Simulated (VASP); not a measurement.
# FeB2 (P6/mmm) in VASP: single point with PBE

Aim: the single point of FeB2 with PBE.

Everything below comes from runs of VASP 6.6.1. Logs are shortened: lines on timing, memory, paths and dates and some standing lists are left out, and cuts for length are marked.

## (1) Starting point

The structure is hexagonal, space group P6/mmm (No. 191). Conventional cell: a = 3.028 Å, b = 3.028 Å, c = 2.737 Å, α = 90.00°, β = 90.00°, γ = 120.00°. Around Fe (site symmetry 6/mmm) lie 12 B at 2.22 Å. Around B (site symmetry -6m2) lie 3 B at 1.75 Å.

## (2) Single point, PBE, collinear spin, typed start

INCAR

```
  PREC = Accurate
  ENCUT = 520
  EDIFF = 1E-6
  ISMEAR = 0
  SIGMA = 0.1
  LREAL = False
  LASPH = True
  NELM = 150
  ALGO = Fast
  ISIF = 2
  LWAVE = False
  LCHARG = True
  ISPIN = 2
  MAGMOM = 0.63 0 0
  LORBIT = 11
  LMAXMIX = 4
  GGA = PE
  LELF = True
  LVHAR = True
  NBANDS = 18
```

KPOINTS

```
regular mesh
0
Gamma
  18 18 16
```

POSCAR

```
FeB2
1.0
    3.0278738315      0.0000002870      0.0000000000
   -1.5139371643      2.6222155140      0.0000000000
    0.0000000000      0.0000000000      2.7368922899
Fe B
1 2
Direct
    0.0000000000      0.0000000000      0.0000000000
    0.3333333333      0.6666666667      0.5000000000
    0.6666666667      0.3333333333      0.5000000000
```

Potentials or basis: VASP PAW PBE potentials, release 64 (Fe, B).

Command:

```bash
> cat potpaw_PBE.64/Fe/POTCAR potpaw_PBE.64/B/POTCAR > POTCAR
> mpirun -np 1 vasp_std > vasp.out
```

OUTCAR:

```text
PREC = Accurate
   ENCUT = 520
   EDIFF = 1E-6
   ISMEAR = 0
   LREAL = False
   LASPH = True
   NELM = 150
   ISIF = 2
   ISPIN = 2
   LORBIT = 11
   GGA = PE

 ion  position               nearest neighbor table
   1  0.000  0.000  0.000-   2 2.22   3 2.22   2 2.22   3 2.22   2 2.22   2 2.22   3 2.22   3 2.22
                             3 2.22   3 2.22   2 2.22   2 2.22
   2  0.333  0.667  0.500-   3 1.75   3 1.75   3 1.75   1 2.22   1 2.22   1 2.22   1 2.22   1 2.22
                             1 2.22
   3  0.667  0.333  0.500-   2 1.75   2 1.75   2 1.75   1 2.22   1 2.22   1 2.22   1 2.22   1 2.22
                             1 2.22

  LATTYP: Found a hexagonal cell.
 ALAT       =     3.0278738315
 C/A-ratio  =     0.9038990533

  Lattice vectors:

 A1 = (   3.0278738315,   0.0000002870,   0.0000000000)
 A2 = (  -1.5139371643,   2.6222155140,   0.0000000000)
 A3 = (   0.0000000000,   0.0000000000,   2.7368922899)

Analysis of symmetry for initial positions (statically):
=====================================================================
 Subroutine PRICEL returns:
 Original cell was already a primitive cell.

 Routine SETGRP: Setting up the symmetry group for a
 hexagonal supercell.

 Subroutine GETGRP returns: Found 24 space group operations
 (whereof 24 operations were pure point group operations)
 out of a pool of 24 trial point group operations.

The static configuration has the point symmetry D_6h.

Analysis of symmetry for dynamics (positions and initial velocities):
=====================================================================
 Subroutine PRICEL returns:
 Original cell was already a primitive cell.

 Routine SETGRP: Setting up the symmetry group for a
 hexagonal supercell.

 Subroutine GETGRP returns: Found 24 space group operations
 (whereof 24 operations were pure point group operations)
 out of a pool of 24 trial point group operations.

The dynamic configuration has the point symmetry D_6h.

Analysis of structural, dynamic, and magnetic symmetry:
=====================================================================
 Subroutine PRICEL returns:
 Original cell was already a primitive cell.

 Routine SETGRP: Setting up the symmetry group for a
 hexagonal supercell.

 Subroutine GETGRP returns: Found 24 space group operations
 (whereof 24 operations were pure point group operations)
 out of a pool of 24 trial point group operations.

The overall configuration has the point symmetry D_6h.

 Subroutine INISYM returns: Found 24 space group operations
 (whereof 24 operations are pure point group operations),
 and found     1 'primitive' translations

----------------------------------------------------------------------------------------

                                     Primitive cell

  volume of cell :      21.7302

  direct lattice vectors                    reciprocal lattice vectors
     3.027873832  0.000000287  0.000000000     0.330264734  0.190678475  0.000000000
    -1.513937164  2.622215514  0.000000000    -0.000000036  0.381356887  0.000000000
     0.000000000  0.000000000  2.736892290     0.000000000  0.000000000  0.365377916

  length of vectors
     3.027873832  3.027873831  2.736892290     0.381356887  0.381356887  0.365377916

  position of ions in fractional coordinates (direct lattice)
     0.000000000  0.000000000  0.000000000
     0.333333333  0.666666667  0.500000000
     0.666666667  0.333333333  0.500000000

  ion indices of the primitive-cell ions
   primitive index   ion index
                 1           1
                 2           2
                 3           3

----------------------------------------------------------------------------------------

 KPOINTS: regular mesh

Automatic generation of k-mesh.
 Grid dimensions read from file:
 generate k-points for:   18   18   16

 Generating k-lattice:

  Cartesian coordinates                     Fractional coordinates (reciprocal lattice)
     0.018348041  0.010593249  0.000000000     0.055555556  0.000000000  0.000000000
    -0.000000002  0.021186494  0.000000000     0.000000000  0.055555556  0.000000000
     0.000000000  0.000000000  0.022836120     0.000000000  0.000000000  0.062500000

  Length of vectors
     0.021186494  0.021186494  0.022836120

  Shift w.r.t. Gamma in fractional coordinates (k-lattice)
     0.000000000  0.000000000  0.000000000

 Subroutine IBZKPT returns following result:
 ===========================================

 Found    333 irreducible k-points:

 Following reciprocal coordinates:
            Coordinates               Weight
  0.000000  0.000000  0.000000      1.000000
  0.055556  0.000000  0.000000      6.000000
  0.111111  0.000000  0.000000      6.000000
  0.166667  0.000000  0.000000      6.000000
  0.222222  0.000000  0.000000      6.000000
  0.277778  0.000000  0.000000      6.000000
[... 16 lines left out ...]
  0.333333  0.111111  0.000000     12.000000
  0.388889  0.111111  0.000000     12.000000
 [... further k-points ...]
   k-points           NKPTS =    333   k-points in BZ     NKDIM =    333   number of bands    NBANDS=     18
   number of dos      NEDOS =    301   number of ions     NIONS =      3
   total plane-waves  NPLWV =  11520
   dimension x,y,z NGX =    24 NGY =   24 NGZ =   20
   dimension x,y,z NGXF=    48 NGYF=   48 NGZF=   40
   ions per type =               1   2
   NGX,Y,Z   is equivalent  to a cutoff of  13.18, 13.18, 12.15 a.u.
   NGXF,Y,Z  is equivalent  to a cutoff of  26.35, 26.35, 24.30 a.u.
 SYSTEM =  unknown system
   PREC   = accura    normal or accurate (medium, high low for compatibility)
   ISTART =      0    job   : 0-new  1-cont  2-samecut
   ICHARG =      2    charge: 1-file 2-atom 10-const
   ISPIN  =      2    spin polarized calculation?
   LNONCOLLINEAR =      F non collinear calculations
   LSORBIT =      F    spin-orbit coupling
   LASPH  =      T    aspherical Exc in radial PAW
   ENCUT  =  520.0 eV  38.22 Ry    6.18 a.u.   5.63  5.63  5.09*2*pi/ulx,y,z
   NELM   =    150;   NELMIN=  2; NELMDL= -5     # of ELM steps
   EDIFF  = 0.1E-05   stopping-criterion for ELM
   LREAL  =      F    real-space projection
   EDIFFG = 0.1E-04   stopping-criterion for IOM
   NSW    =      0    number of steps for IOM
   IBRION =     -1    ionic relax: 0-MD 1-quasi-New 2-CG
   NFREE  =      0    steps in history (QN), initial steepest desc. (CG)
   ISIF   =      2    stress and relaxation
   ISYM   =      2    0-nonsym 1-usesym 2-fastsym
   POTIM  = 0.5000    time-step for ionic-motion
   TEBEG  =    0.0;   TEEND  =   0.0 temperature during run
   PSTRESS=    0.0 pullay stress
   NELECT =      14.0000    total number of electrons
   NUPDOWN=      -1.0000    fix difference up-down
   EMIN   =  10.00;   EMAX   =-10.00  energy-range for DOS
   EFERMI =   0.00;   METHOD = LEGACY
   ISMEAR =     0;   SIGMA  =   0.10  broadening in eV -4-tet -1-fermi 0-gaus
   EFERMI_NEDOS =   21; number of points for ismear=-14 and -15
   IALGO  =     68    algorithm
   IMIX   =      4    mixing-type and parameters
     AMIX     =   0.40;   BMIX     =  1.00
     AMIX_MAG =   1.60;   BMIX_MAG =  1.00
  volume/ion in A,a.u.               =       7.24        48.88
  Fermi-wavevector in a.u.,A,eV,Ry     =   1.413935  2.671950 27.200946  1.999213
  Thomas-Fermi vector in A             =   2.535530
   LORBIT       =     11    0 simple, 1 ext, 2 COOP (PROOUT), +10 PAW based schemes
   GGA     = PE    functional components
   LHFCALC =     F    Hartree Fock is set to
   AEXX    =    0.0000 exact exchange contribution
   IVDW    =     0    specifies the selected vdW correction
   LEPSILON=     F    determine dielectric tensor
   LRPA    =     F    only Hartree local field effects (RPA)
 spin polarized calculation
 RMM-DIIS sequential band-by-band and
 Gauss-broadening in eV      SIGMA  =   0.10
  energy-cutoff  :      520.00
  volume of cell :       21.73
 maximum number of plane-waves:       598
 NGX is ok and might be reduce to    24
   NGX = 11   NGY = 11   NGZ = 11

 number of electron      13.9999992 magnetization       0.6812751

 Free energy of the ion-electron system (eV)
  ---------------------------------------------------
  ext. energy  EPLUGINS =         0.00000000
  ---------------------------------------------------
  free energy    TOTEN  =       -21.82277114 eV

  energy without entropy =      -21.80974924  energy(sigma->0) =      -21.81626019

 E-fermi :   8.7791     XC(G=0): -13.3413

 val. band max:        8.7787082533   @ k =   0.2778   0.0556   0.1250
 cond. band min:       8.7793536280   @ k =   0.3333   0.3333   0.3125
 fundamental gap:      0.0006453747
 Fermi energy:         8.7791023220

 spin component 1

 k-point     1 :       0.0000    0.0000    0.0000
  band No.  band energies     occupation
      1      -6.6468      1.00000
      2       3.9479      1.00000
      3       3.9479      1.00000
      4       4.7214      1.00000
      5       7.4490      1.00000
      6       7.4490      1.00000
[... 481 lines left out ...]
      5       5.4812      1.00000
      6       7.0474      1.00000
[... 10 lines left out ...]
     17      26.7663      0.00000
     18      28.8110      0.00000

 [... further k-points ...]

 spin component 2

 k-point     1 :       0.0000    0.0000    0.0000
  band No.  band energies     occupation
      1      -6.6083      1.00000
      2       4.1920      1.00000
      3       4.1920      1.00000
      4       5.5434      1.00000
      5       7.8394      1.00000
      6       7.8950      1.00000
[... 481 lines left out ...]
      5       6.0376      1.00000
      6       7.4622      1.00000
[... 10 lines left out ...]
     17      26.8801      0.00000
     18      28.9619      0.00000

 [... further k-points ...]

------------------------ aborting loop because EDIFF is reached ----------------------------------------

  FORCE on cell =-STRESS in cart. coord.  units (eV):
  Direction    XX          YY          ZZ          XY          YZ          ZX
  --------------------------------------------------------------------------------------
  -------------------------------------------------------------------------------------
  Total        0.0829755      0.0829755      0.0636462     -0.0000000      0.0000000      0.0000000
  in kB        6.1178176      6.1178176      4.6926606     -0.0000000      0.0000000      0.0000000
  external PRESSURE =       5.6427653 kB  Pullay stress =       0.0000000 kB

 VOLUME and BASIS-vectors are now :
 -----------------------------------------------------------------------------
  energy-cutoff  :      520.00
  volume of cell :       21.73
      direct lattice vectors                 reciprocal lattice vectors
     3.027873832  0.000000287  0.000000000     0.330264734  0.190678475  0.000000000
    -1.513937164  2.622215514  0.000000000    -0.000000036  0.381356887  0.000000000
     0.000000000  0.000000000  2.736892290     0.000000000  0.000000000  0.365377916

 POSITION                                       TOTAL-FORCE (eV/Angst)
 -----------------------------------------------------------------------------------
      0.00000      0.00000      0.00000         0.000000     -0.000000      0.000000
     -0.00000      1.74814      1.36845         0.000000     -0.000000      0.000000
      1.51394      0.87407      1.36845        -0.000000      0.000000      0.000000
 -----------------------------------------------------------------------------------
    total drift:                               -0.000000      0.000000      0.000000

  FREE ENERGIE OF THE ION-ELECTRON SYSTEM (eV)
  ---------------------------------------------------
  free  energy   TOTEN  =       -21.8227711383 eV

  energy  without entropy=      -21.8097492425  energy(sigma->0) =      -21.81626019

 total charge

# of ion       s       p       d       tot
------------------------------------------
    1        0.393   0.635   6.606   7.634
    2        0.667   1.301   0.000   1.968
    3        0.667   1.301   0.000   1.968
--------------------------------------------------
tot          1.727   3.238   6.606  11.571

 magnetization (x)

# of ion       s       p       d       tot
------------------------------------------
    1        0.005   0.011   0.647   0.663
    2       -0.000   0.007   0.000   0.007
    3       -0.000   0.007   0.000   0.007
--------------------------------------------------
tot          0.004   0.025   0.647   0.677
```

Run time: 79 s. Hardware: 1 thread of Intel Xeon 6975P-C (Granite Rapids), shared host; peak memory 0.3 GiB.

What came out:

- Free energy: -21.8228 eV
- Pressure: 0.6 GPa
- Band gap on the k mesh: none (metal or under the smearing width)
- Net moment: 0.68 μB per cell
- Site moments: Fe +0.66; B +0.01 μB
- Valence electrons inside the program's atomic spheres: Fe 7.63; B 1.97

Stress tensor (GPa, compression positive):
```
0.61 0.00 0.00
0.00 0.61 0.00
0.00 0.00 0.47
```

Caveat: a cell with one magnetic atom can't hold antiferromagnetic order, which such compounds often take.
